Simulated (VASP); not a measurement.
# Ag16S7 (a cell with a defect) in VASP: further runs, part 2 of 3

VASP 6.6.1. Earlier steps stand in the parts before.

### 4 Single point, PBE

INCAR reads:

```
SYSTEM = Ag16S7
PREC     = Accurate       ! precision mode
ENCUT    = 520            ! plane-wave cutoff, eV
EDIFF    = 1E-6           ! SCF threshold, eV
ISMEAR   = 1              ! smearing method
SIGMA    = 0.15           ! smearing width, eV
LREAL    = Auto         
LASPH    = .TRUE.         ! aspherical terms in the spheres
NELM     = 100            ! most SCF steps
ALGO     = Fast           ! electronic algorithm
ISIF     = 2              ! what is computed and relaxed
LWAVE    = .FALSE.        ! write WAVECAR
LCHARG   = .TRUE.         ! write CHGCAR
GGA      = PE             ! functional
LELF     = .TRUE.         ! ELF
LVHAR    = .TRUE.       
NBANDS   = 126            ! bands
```

KPOINTS reads:

```
Automatic mesh
0
G
  2 3 2
  0 0 0
```

POSCAR reads:

```
Ag16S7
1.0
    8.2677762600      0.0000000000      0.0000000000
    0.0000000000      5.8107798500      0.0000000000
   -0.5362840900      0.0000000000      8.0339064900
Ag S
16 7
Direct
    0.3871849760      0.0821521400      0.2633823287
    0.3488311622      0.5733196036      0.2178714679
    0.1768341257      0.9670159850      0.6845867582
    0.1154718426      0.4175317363      0.7916463812
    0.0876495788      0.2993789207      0.4101074619
    0.1484641151      0.8919491245      0.0255239466
    0.3496161321      0.5848571255      0.5646968888
    0.4088961473      0.1701537531      0.9110597701
    0.7269910833      0.0011423596      0.3691301366
    0.9022498545      0.6421396261      0.2129355130
    0.6378757689      0.8735262961      0.7014176736
    0.6612922872      0.3949898394      0.7619705317
    0.6412539002      0.5296955107      0.4116507958
    0.6032237117      0.7913299279      0.0757372520
    0.9208790873      0.6818136468      0.5638751217
    0.8462720540      0.1036532127      0.9961473923
    0.1045702294      0.3105397290      0.1045793850
    0.1579848786      0.8259023959      0.3739727371
    0.3606808948      0.6747404137      0.8792092625
    0.4501630996      0.1742268725      0.5817379137
    0.6209606628      0.2985853956      0.1394891765
    0.8609411289      0.6907566804      0.8890896364
    0.9030630515      0.1881305140      0.6225940028
```

Potentials or basis: VASP PAW PBE potentials, release 64 (Ag, S).

Launch:

```sh
$ cat potpaw_PBE.64/Ag/POTCAR potpaw_PBE.64/S/POTCAR > POTCAR
$ mpirun -np 1 vasp_std > vasp.out
```

OUTCAR:

```text
SYSTEM = Ag16S7
   PREC = Accurate
   ENCUT = 520
   EDIFF = 1E-6
   ISMEAR = 1
   LREAL = Auto
   LASPH = .TRUE.
   NELM = 100
   ISIF = 2
   GGA = PE

 ion  position               nearest neighbor table
   1  0.387  0.082  0.263-  21 2.56  18 2.61  20 2.64   6 2.88   2 2.89   8 2.90  17 2.91   9 2.92
                            14 2.95   2 2.99   5 3.08  13 3.50
   2  0.349  0.573  0.218-  18 2.55  17 2.65  14 2.77   7 2.79  19 2.80  13 2.80  21 2.86   6 2.87
                             1 2.89   1 2.99   5 3.17   8 3.46
   3  0.177  0.967  0.685-  23 2.62  18 2.63  19 2.71  20 2.74   6 2.80  15 2.81   4 2.81   8 2.82
                             7 2.84   5 2.99   4 3.35
   4  0.115  0.418  0.792-  23 2.53  19 2.58  17 2.60  22 2.79   3 2.81  15 2.81   7 2.92   8 2.93
                             5 3.14   6 3.34   3 3.35  16 3.39   6 3.59
   5  0.088  0.299  0.410-  23 2.45  17 2.47  18 2.83  10 2.92  15 2.93   7 2.94   3 2.99   1 3.08
                            18 3.13   4 3.14   2 3.17   9 3.45
   6  0.148  0.892  0.026-  19 2.52  17 2.55  16 2.78   3 2.80  22 2.81  18 2.83   2 2.87   1 2.88
                             8 2.89  10 2.99   4 3.34   4 3.59
   7  0.350  0.585  0.565-  20 2.53  18 2.55  19 2.58   2 2.79  13 2.80   3 2.84   4 2.92   5 2.94
                            11 3.06  12 3.14  15 3.59
   8  0.409  0.170  0.911-  21 2.57  20 2.70  12 2.80   3 2.82   6 2.89   1 2.90  19 2.92   4 2.93
                            19 2.97  14 2.98  11 3.14  17 3.15   2 3.46
   9  0.727  0.001  0.369-  21 2.64  23 2.66  14 2.79  15 2.85  13 2.86  10 2.88  11 2.92   1 2.92
[... 27 lines left out ...]
  23  0.903  0.188  0.623-   5 2.45   4 2.53   3 2.62  12 2.65   9 2.66  15 2.91  11 2.96  15 2.99
                            16 3.11

  LATTYP: Found a simple monoclinic cell.
 ALAT       =     8.0517857718
 B/A-ratio  =     0.7216759132
 C/A-ratio  =     1.0268251658
 COS(beta)  =    -0.0666043664

  Lattice vectors:

 A1 = (  -0.5362840900,   0.0000000000,   8.0339064900)
 A2 = (   0.0000000000,  -5.8107798500,   0.0000000000)
 A3 = (   8.2677762600,   0.0000000000,   0.0000000000)

Analysis of symmetry for initial positions (statically):
=====================================================================
 Subroutine PRICEL returns:
 Original cell was already a primitive cell.

[... 177 lines left out ...]
 non-spin polarized calculation
 RMM-DIIS sequential band-by-band and
 Methfessel and Paxton  Order N= 1 SIGMA  =   0.15
  energy-cutoff  :      520.00
  volume of cell :      385.97
 maximum number of plane-waves:     10416
 NGX is ok and might be reduce to    64
   NGX = 31   NGY = 21   NGZ = 29

 number of electron     218.0000004 magnetization

 Free energy of the ion-electron system (eV)
  ---------------------------------------------------
  ext. energy  EPLUGINS =         0.00000000
  ---------------------------------------------------
  free energy    TOTEN  =       -70.07858050 eV

  energy without entropy =      -70.08035951  energy(sigma->0) =      -70.07917350

 E-fermi :   8.3081     XC(G=0): -11.7518

 val. band max:        8.2094168093   @ k =   0.5000   0.3333  -0.0000
 cond. band min:       8.4073177304   @ k =   0.5000   0.0000   0.5000
 fundamental gap:      0.1979009211
 Fermi energy:         8.3081003427

 k-point     1 :       0.0000    0.0000    0.0000
  band No.  band energies     occupation
      1      -5.8512      2.00000
      2      -5.2533      2.00000
      3      -5.1980      2.00000
      4      -5.1854      2.00000
      5      -5.1174      2.00000
      6      -4.9070      2.00000
[... 981 lines left out ...]
    120      11.7186      0.00000
    121      11.9866      0.00000
 [bands above 121 left out]

------------------------ aborting loop because EDIFF is reached ----------------------------------------

  FORCE on cell =-STRESS in cart. coord.  units (eV):
  Direction    XX          YY          ZZ          XY          YZ          ZX
  --------------------------------------------------------------------------------------
  -------------------------------------------------------------------------------------
  Total       26.0170751     24.0321321     23.9342250      0.2857689      0.8215475      0.4219087
  in kB      107.9988529     99.7592039     99.3527843      1.1862483      3.4103060      1.7513749
  external PRESSURE =     102.3702804 kB  Pullay stress =       0.0000000 kB

 VOLUME and BASIS-vectors are now :
 -----------------------------------------------------------------------------
  energy-cutoff  :      520.00
  volume of cell :      385.97
      direct lattice vectors                 reciprocal lattice vectors
     8.267776260  0.000000000  0.000000000     0.120951507  0.000000000  0.008073827
     0.000000000  5.810779850  0.000000000     0.000000000  0.172093940  0.000000000
    -0.536284090  0.000000000  8.033906490     0.000000000  0.000000000  0.124472447

 POSITION                                       TOTAL-FORCE (eV/Angst)
 -----------------------------------------------------------------------------------
      3.05991      0.47737      2.11599        -0.004651     -0.113125      0.031739
      2.76722      3.33143      1.75036        -0.018872     -0.136613     -0.121061
      1.09489      5.61912      5.49991        -0.018827      0.043197      0.036247
      0.53015      2.42619      6.36001         0.055905      0.087132      0.008854
      0.50473      1.73962      3.29476        -0.064800     -0.029655     -0.029080
      1.21378      5.18292      0.20506        -0.019720     -0.022787     -0.002138
[... 15 lines left out ...]
      6.64126      4.01383      7.14286        -0.092735     -0.016251      0.012538
      7.13244      1.09318      5.00186         0.131586     -0.027567      0.087866
 -----------------------------------------------------------------------------------
    total drift:                               -0.008074      0.000536     -0.004710

  FREE ENERGIE OF THE ION-ELECTRON SYSTEM (eV)
  ---------------------------------------------------
  free  energy   TOTEN  =       -70.0785804979 eV

  energy  without entropy=      -70.0803595092  energy(sigma->0) =      -70.07917350
```

OSZICAR:

```text
N       E                     dE             d eps       ncg     rms          rms(c)
DAV:   1     0.160918591371E+04    0.16092E+04   -0.10996E+05  2016   0.169E+03
DAV:   2     0.242387136806E+02   -0.15849E+04   -0.15290E+04  2104   0.387E+02
DAV:   3    -0.736193386962E+02   -0.97858E+02   -0.95336E+02  2232   0.889E+01
DAV:   4    -0.762760129625E+02   -0.26567E+01   -0.26365E+01  2216   0.150E+01
DAV:   5    -0.763275087741E+02   -0.51496E-01   -0.51454E-01  2210   0.198E+00    0.354E+01
RMM:   6    -0.700197451489E+02    0.63078E+01   -0.25366E+01  2016   0.142E+01    0.255E+01
RMM:   7    -0.701086085695E+02   -0.88863E-01   -0.35584E+00  2109   0.380E+00    0.999E+00
RMM:   8    -0.700716783428E+02    0.36930E-01   -0.44287E-01  2165   0.171E+00    0.201E+00
RMM:   9    -0.700754295189E+02   -0.37512E-02   -0.10727E-01  2236   0.885E-01    0.493E-01
RMM:  10    -0.700782672368E+02   -0.28377E-02   -0.33762E-02  2297   0.428E-01    0.415E-01
RMM:  11    -0.700785354689E+02   -0.26823E-03   -0.75948E-03  2150   0.266E-01    0.625E-02
RMM:  12    -0.700785259372E+02    0.95317E-05   -0.19412E-03  2235   0.119E-01    0.519E-02
RMM:  13    -0.700785669702E+02   -0.41033E-04   -0.47388E-04  2264   0.584E-02    0.235E-02
RMM:  14    -0.700785771036E+02   -0.10133E-04   -0.14034E-04  2302   0.304E-02    0.201E-02
RMM:  15    -0.700785793965E+02   -0.22929E-05   -0.35522E-05  2194   0.179E-02    0.264E-03
RMM:  16    -0.700785802055E+02   -0.80905E-06   -0.10469E-05  1944   0.773E-03    0.192E-03
RMM:  17    -0.700785804979E+02   -0.29232E-06   -0.15361E-06  1305   0.321E-03
   1 F= -.70078580E+02 E0= -.70079174E+02  d E =0.177901E-02
```

Wall time 4.3 min (1 thread of Intel Xeon 6975P-C (Granite Rapids), shared host); peak memory 0.57 GiB.

What came out:

* Free energy: -70.0786 eV
* Pressure: 10.2 GPa
* Largest force: 0.184 eV/Å
* Band gap on the k mesh: 0.20 eV, indirect (least direct gap 0.52 eV)

Forces on the atoms (eV/Å):
```
Ag  -0.005 -0.113  0.032
Ag  -0.019 -0.137 -0.121
Ag  -0.019  0.043  0.036
Ag   0.056  0.087  0.009
Ag  -0.065 -0.030 -0.029
Ag  -0.020 -0.023 -0.002
Ag  -0.037  0.065 -0.091
Ag   0.008 -0.009  0.047
Ag   0.057  0.047  0.009
Ag   0.038  0.040  0.021
Ag  -0.005  0.004 -0.034
Ag  -0.054  0.024 -0.064
Ag  -0.003  0.077 -0.025
Ag   0.032 -0.019  0.033
Ag  -0.008  0.016 -0.005
Ag  -0.021  0.008 -0.074
S   -0.011 -0.058  0.026
S    0.127 -0.023  0.028
S   -0.006  0.006 -0.008
S   -0.014  0.102  0.052
S   -0.071 -0.064  0.060
S   -0.093 -0.016  0.013
S    0.132 -0.028  0.088
```

PBE gaps usually lie below the measured ones, often by a third to a half.

(Continued in part 3 of 3.)
